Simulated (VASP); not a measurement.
# Pd3I (I4/mmm) in VASP: single point with PBE

Aim: the single point of Pd3I with PBE.

All numbers are computed with VASP 6.6.1; they aren't measurements. Logs are shortened: lines on timing, memory, paths and dates and some standing lists are left out, and cuts for length are marked.

## 1. The cell of the first run

The structure is tetragonal, space group I4/mmm (No. 139). Conventional cell: a = 4.301 Å, b = 4.301 Å, c = 7.997 Å, α = 90.00°, β = 90.00°, γ = 90.00°. Within 3.9 Å of Pd (site symmetry -4m2) lie 8 Pd at 2.94 to 3.04 Å and 4 I at 2.94 Å. Within 3.9 Å of Pd (site symmetry 4/mmm) lie 8 Pd at 2.94 Å and 4 I at 3.04 Å. I (site symmetry 4/mmm) has 12 Pd at 2.94 to 3.04 Å within 3.9 Å.

## 2. Single point, PBE (strained)

Input file INCAR:

```
SYSTEM = Pd3I
PREC = Accurate
ENCUT = 520
EDIFF = 1E-7
ISMEAR = 0
SIGMA = 0.1
LREAL = .False.
LASPH = .True.
NELM = 100
ALGO = Normal
ISIF = 2
LWAVE = .False.
LCHARG = .True.
GGA = PE
LELF = .True.
LVHAR = .True.
NBANDS = 26
```

Input file KPOINTS:

```
regular mesh
0
Gamma
  14 14 14
  0 0 0
```

Input file POSCAR:

```
Pd3I
1.0
   -2.1504699964      2.1504699964      3.9985437924
    2.1504699964     -2.1504699964      3.9985437924
    2.1504699964      2.1504699964     -3.9985437924
Pd I
3 1
Direct
    0.7500000000      0.2500000000      0.5000000000
    0.2500000000      0.7500000000      0.5000000000
    0.5000000000      0.5000000000      0.0000000000
    0.0000000000      0.0000000000      0.0000000000
```

Potentials or basis: VASP PAW PBE potentials, release 64 (Pd, I).

Started as:

```
cat potpaw_PBE.64/Pd/POTCAR potpaw_PBE.64/I/POTCAR > POTCAR
mpirun -np 1 vasp_std > vasp.out
```

OUTCAR:

```text
SYSTEM = Pd3I
   PREC = Accurate
   ENCUT = 520
   EDIFF = 1E-7
   ISMEAR = 0
   LREAL = .False.
   LASPH = .True.
   NELM = 100
   ISIF = 2
   GGA = PE

 ion  position               nearest neighbor table
   1  0.750  0.250  0.500-   3 2.94   4 2.94   3 2.94   4 2.94   3 2.94   4 2.94   3 2.94   4 2.94
                             2 3.04   2 3.04   2 3.04   2 3.04
   2  0.250  0.750  0.500-   4 2.94   3 2.94   3 2.94   4 2.94   3 2.94   4 2.94   4 2.94   3 2.94
                             1 3.04   1 3.04   1 3.04   1 3.04
   3  0.500  0.500  0.000-   2 2.94   1 2.94   1 2.94   2 2.94   1 2.94   2 2.94   2 2.94   1 2.94
                             4 3.04   4 3.04   4 3.04   4 3.04
   4  0.000  0.000  0.000-   1 2.94   2 2.94   1 2.94   2 2.94   1 2.94   2 2.94   1 2.94   2 2.94
                             3 3.04   3 3.04   3 3.04   3 3.04

  LATTYP: Found a body centered tetragonal cell.
 ALAT       =     4.3009399928
 C/A-ratio  =     1.8593813441

  Lattice vectors:

 A1 = (  -2.1504699964,   2.1504699964,   3.9985437924)
 A2 = (   2.1504699964,  -2.1504699964,   3.9985437924)
 A3 = (   2.1504699964,   2.1504699964,  -3.9985437924)

Analysis of symmetry for initial positions (statically):
=====================================================================
 Subroutine PRICEL returns:
 Original cell was already a primitive cell.

 Routine SETGRP: Setting up the symmetry group for a
 body centered tetragonal supercell.

 Subroutine GETGRP returns: Found 16 space group operations
 (whereof 16 operations were pure point group operations)
 out of a pool of 16 trial point group operations.

The static configuration has the point symmetry D_4h.

Analysis of symmetry for dynamics (positions and initial velocities):
=====================================================================
 Subroutine PRICEL returns:
 Original cell was already a primitive cell.

 Routine SETGRP: Setting up the symmetry group for a
 body centered tetragonal supercell.

 Subroutine GETGRP returns: Found 16 space group operations
 (whereof 16 operations were pure point group operations)
 out of a pool of 16 trial point group operations.

The dynamic configuration has the point symmetry D_4h.

 Subroutine INISYM returns: Found 16 space group operations
 (whereof 16 operations are pure point group operations),
 and found     1 'primitive' translations

----------------------------------------------------------------------------------------

                                     Primitive cell

  volume of cell :      73.9654

  direct lattice vectors                    reciprocal lattice vectors
    -2.150469996  2.150469996  3.998543792     0.000000000  0.232507313  0.125045523
     2.150469996 -2.150469996  3.998543792     0.232507313  0.000000000  0.125045523
     2.150469996  2.150469996 -3.998543792     0.232507313  0.232507313  0.000000000

  length of vectors
     5.023683397  5.023683397  5.023683397     0.264000063  0.264000063  0.328814995

  position of ions in fractional coordinates (direct lattice)
     0.750000000  0.250000000  0.500000000
     0.250000000  0.750000000  0.500000000
     0.500000000  0.500000000  0.000000000
     0.000000000  0.000000000  0.000000000

  ion indices of the primitive-cell ions
   primitive index   ion index
                 1           1
                 2           2
                 3           3
                 4           4

----------------------------------------------------------------------------------------

 KPOINTS: regular mesh

Automatic generation of k-mesh.
 Grid dimensions read from file:
 generate k-points for:   14   14   14

 Generating k-lattice:

  Cartesian coordinates                     Fractional coordinates (reciprocal lattice)
     0.000000000  0.016607665  0.008931823     0.071428571 -0.000000000  0.000000000
     0.016607665  0.000000000  0.008931823    -0.000000000  0.071428571  0.000000000
     0.016607665  0.016607665  0.000000000     0.000000000  0.000000000  0.071428571

  Length of vectors
     0.018857147  0.018857147  0.023486785

  Shift w.r.t. Gamma in fractional coordinates (k-lattice)
     0.000000000  0.000000000  0.000000000

 Subroutine IBZKPT returns following result:
 ===========================================

 Found    244 irreducible k-points:

 Following reciprocal coordinates:
            Coordinates               Weight
  0.000000  0.000000  0.000000      1.000000
  0.071429  0.000000  0.000000      8.000000
  0.142857  0.000000  0.000000      8.000000
  0.214286  0.000000 -0.000000      8.000000
  0.285714 -0.000000  0.000000      8.000000
  0.357143  0.000000  0.000000      8.000000
[... 16 lines left out ...]
  0.214286  0.142857 -0.000000     16.000000
  0.285714  0.142857 -0.000000     16.000000
 [... further k-points ...]
   k-points           NKPTS =    244   k-points in BZ     NKDIM =    244   number of bands    NBANDS=     26
   number of dos      NEDOS =    301   number of ions     NIONS =      4
   total plane-waves  NPLWV =  64000
   dimension x,y,z NGX =    40 NGY =   40 NGZ =   40
   dimension x,y,z NGXF=    80 NGYF=   80 NGZF=   80
   ions per type =               3   1
   NGX,Y,Z   is equivalent  to a cutoff of  13.24, 13.24, 13.24 a.u.
   NGXF,Y,Z  is equivalent  to a cutoff of  26.47, 26.47, 26.47 a.u.
 SYSTEM =  Pd3I
   PREC   = accura    normal or accurate (medium, high low for compatibility)
   ISTART =      0    job   : 0-new  1-cont  2-samecut
   ICHARG =      2    charge: 1-file 2-atom 10-const
   ISPIN  =      1    spin polarized calculation?
   LNONCOLLINEAR =      F non collinear calculations
   LSORBIT =      F    spin-orbit coupling
   LASPH  =      T    aspherical Exc in radial PAW
   ENCUT  =  520.0 eV  38.22 Ry    6.18 a.u.   9.34  9.34  9.34*2*pi/ulx,y,z
   NELM   =    100;   NELMIN=  2; NELMDL= -5     # of ELM steps
   EDIFF  = 0.1E-06   stopping-criterion for ELM
   LREAL  =      F    real-space projection
   EDIFFG = 0.1E-05   stopping-criterion for IOM
   NSW    =      0    number of steps for IOM
   IBRION =     -1    ionic relax: 0-MD 1-quasi-New 2-CG
   NFREE  =      0    steps in history (QN), initial steepest desc. (CG)
   ISIF   =      2    stress and relaxation
   ISYM   =      2    0-nonsym 1-usesym 2-fastsym
   POTIM  = 0.5000    time-step for ionic-motion
   TEBEG  =    0.0;   TEEND  =   0.0 temperature during run
   PSTRESS=    0.0 pullay stress
   NELECT =      37.0000    total number of electrons
   NUPDOWN=      -1.0000    fix difference up-down
   EMIN   =  10.00;   EMAX   =-10.00  energy-range for DOS
   EFERMI =   0.00;   METHOD = LEGACY
   ISMEAR =     0;   SIGMA  =   0.10  broadening in eV -4-tet -1-fermi 0-gaus
   EFERMI_NEDOS =   21; number of points for ismear=-14 and -15
   IALGO  =     38    algorithm
   IMIX   =      4    mixing-type and parameters
     AMIX     =   0.40;   BMIX     =  1.00
     AMIX_MAG =   1.60;   BMIX_MAG =  1.00
  volume/ion in A,a.u.               =      18.49       124.79
  Fermi-wavevector in a.u.,A,eV,Ry     =   1.299569  2.455828 22.978586  1.688878
  Thomas-Fermi vector in A             =   2.430824
   LORBIT       =      0    0 simple, 1 ext, 2 COOP (PROOUT), +10 PAW based schemes
   GGA     = PE    functional components
   LHFCALC =     F    Hartree Fock is set to
   AEXX    =    0.0000 exact exchange contribution
   IVDW    =     0    specifies the selected vdW correction
   LEPSILON=     F    determine dielectric tensor
   LRPA    =     F    only Hartree local field effects (RPA)
 non-spin polarized calculation
 Gauss-broadening in eV      SIGMA  =   0.10
  energy-cutoff  :      520.00
  volume of cell :       73.97
 maximum number of plane-waves:      2016
 NGX is ok and might be reduce to    40
   NGX = 19   NGY = 19   NGZ = 19

 number of electron      36.9999997 magnetization

 Free energy of the ion-electron system (eV)
  ---------------------------------------------------
  ext. energy  EPLUGINS =         0.00000000
  ---------------------------------------------------
  free energy    TOTEN  =       -16.44231432 eV

  energy without entropy =      -16.42771639  energy(sigma->0) =      -16.43501536

 E-fermi :   9.0879     XC(G=0): -11.9165

 val. band max:        9.0838922488   @ k =   0.2857   0.1429   0.0714
 cond. band min:       9.0897812172   @ k =  -0.2857   0.1429   0.0714
 fundamental gap:      0.0058889684
 Fermi energy:         9.0879391987

 k-point     1 :       0.0000    0.0000    0.0000
  band No.  band energies     occupation
      1      -5.7817      2.00000
      2       3.6100      2.00000
      3       3.8266      2.00000
      4       3.8266      2.00000
      5       4.9898      2.00000
      6       5.4807      2.00000
[... 18 lines left out ...]
     25      15.5371      0.00000
     26      15.9628      0.00000

 k-point     2 :       0.0714    0.0000    0.0000
  band No.  band energies     occupation
      1      -5.7641      2.00000
      2       3.5710      2.00000
      3       3.7285      2.00000
      4       3.8131      2.00000
      5       5.0556      2.00000
      6       5.5274      2.00000
[... 18 lines left out ...]
     25      15.9234      0.00000
     26      16.4502      0.00000

 k-point     3 :       0.1429    0.0000    0.0000
  band No.  band energies     occupation
      1      -5.7141      2.00000
      2       3.3704      2.00000
      3       3.5988      2.00000
      4       3.7802      2.00000
      5       5.2225      2.00000
      6       5.6522      2.00000
[... 18 lines left out ...]
     25      16.3465      0.00000
     26      16.8897      0.00000

 k-point     4 :       0.2143    0.0000   -0.0000
  band No.  band energies     occupation
      1      -5.6401      2.00000
      2       3.0459      2.00000
      3       3.5259      2.00000
      4       3.7427      2.00000
      5       5.4427      2.00000
      6       5.8135      2.00000
[... 18 lines left out ...]
     25      16.5102      0.00000
     26      16.8702      0.00000

 k-point     5 :       0.2857   -0.0000    0.0000
  band No.  band energies     occupation
      1      -5.5554      2.00000
      2       2.7252      2.00000
      3       3.4639      2.00000
      4       3.7122      2.00000
      5       5.6504      2.00000
      6       5.9461      2.00000
[... 18 lines left out ...]
     25      16.4826      0.00000
     26      17.2932      0.00000

 k-point     6 :       0.3571    0.0000    0.0000
  band No.  band energies     occupation
      1      -5.4768      2.00000
      2       2.4612      2.00000
      3       3.4113      2.00000
      4       3.6928      2.00000
      5       5.7558      2.00000
      6       6.0009      2.00000
[... 427 lines left out ...]
 k-point    21 :      -0.0714    0.0714    0.0000
  band No.  band energies     occupation
      1      -5.7531      2.00000
      2       3.5863      2.00000
      3       3.6215      2.00000
      4       3.8242      2.00000
      5       5.0547      2.00000
      6       5.5562      2.00000
[... 18 lines left out ...]
     25      16.2690      0.00000
     26      16.5880      0.00000

 k-point    22 :       0.1429    0.1429    0.0000
  band No.  band energies     occupation
      1      -5.6340      2.00000
      2       3.0654      2.00000
      3       3.4927      2.00000
      4       3.8450      2.00000
      5       5.5199      2.00000
      6       5.7583      2.00000
[... 18 lines left out ...]
     25      16.1898      0.00000
     26      17.7223      0.00000

 k-point    23 :       0.2143    0.1429   -0.0000
  band No.  band energies     occupation
      1      -5.5635      2.00000
      2       2.8858      2.00000
      3       3.4347      2.00000
      4       3.7844      2.00000
      5       5.6944      2.00000
      6       5.8255      2.00000
[... 18 lines left out ...]
     25      16.5793      0.00000
     26      18.0905      0.00000

 k-point    24 :       0.2857    0.1429   -0.0000
  band No.  band energies     occupation
      1      -5.4890      2.00000
      2       2.7072      2.00000
      3       3.3917      2.00000
      4       3.6933      2.00000
      5       5.7842      2.00000
      6       5.8307      2.00000
[... 18 lines left out ...]
     25      17.0661      0.00000
     26      17.8520      0.00000

 [... further k-points ...]

------------------------ aborting loop because EDIFF is reached ----------------------------------------

  FORCE on cell =-STRESS in cart. coord.  units (eV):
  Direction    XX          YY          ZZ          XY          YZ          ZX
  --------------------------------------------------------------------------------------
  -------------------------------------------------------------------------------------
  Total       -1.6946575     -1.6946575     -2.1156967      0.0000000     -0.0000000     -0.0000000
  in kB      -36.7082677    -36.7082677    -45.8284710      0.0000000     -0.0000000     -0.0000000
  external PRESSURE =     -39.7483355 kB  Pullay stress =       0.0000000 kB

 VOLUME and BASIS-vectors are now :
 -----------------------------------------------------------------------------
  energy-cutoff  :      520.00
  volume of cell :       73.97
      direct lattice vectors                 reciprocal lattice vectors
    -2.150469996  2.150469996  3.998543792     0.000000000  0.232507313  0.125045523
     2.150469996 -2.150469996  3.998543792     0.232507313  0.000000000  0.125045523
     2.150469996  2.150469996 -3.998543792     0.232507313  0.232507313  0.000000000

 POSITION                                       TOTAL-FORCE (eV/Angst)
 -----------------------------------------------------------------------------------
      0.00000      2.15047      1.99927        -0.000000     -0.000000     -0.000000
      2.15047      0.00000      1.99927         0.000000      0.000000      0.000000
      0.00000      0.00000      3.99854        -0.000000      0.000000     -0.000000
      0.00000      0.00000      0.00000        -0.000000      0.000000     -0.000000
 -----------------------------------------------------------------------------------
    total drift:                               -0.000000     -0.000000      0.000000

  FREE ENERGIE OF THE ION-ELECTRON SYSTEM (eV)
  ---------------------------------------------------
  free  energy   TOTEN  =       -16.4423143233 eV

  energy  without entropy=      -16.4277163873  energy(sigma->0) =      -16.43501536
```

Wall time 6.4 min (1 thread of Intel Xeon Platinum 8559C (Emerald Rapids), shared host); peak memory 0.54 GiB.

What came out:

```yaml
Free_energy: -16.4423 eV
Pressure: -4.0 GPa
```

Caveat: the cell differs from its parent crystal (strained); spin-orbit coupling is left out, which moves the levels of the heavy elements; an odd number of electrons without spin polarisation forces a metal; a magnetic or distorted state may lie lower.
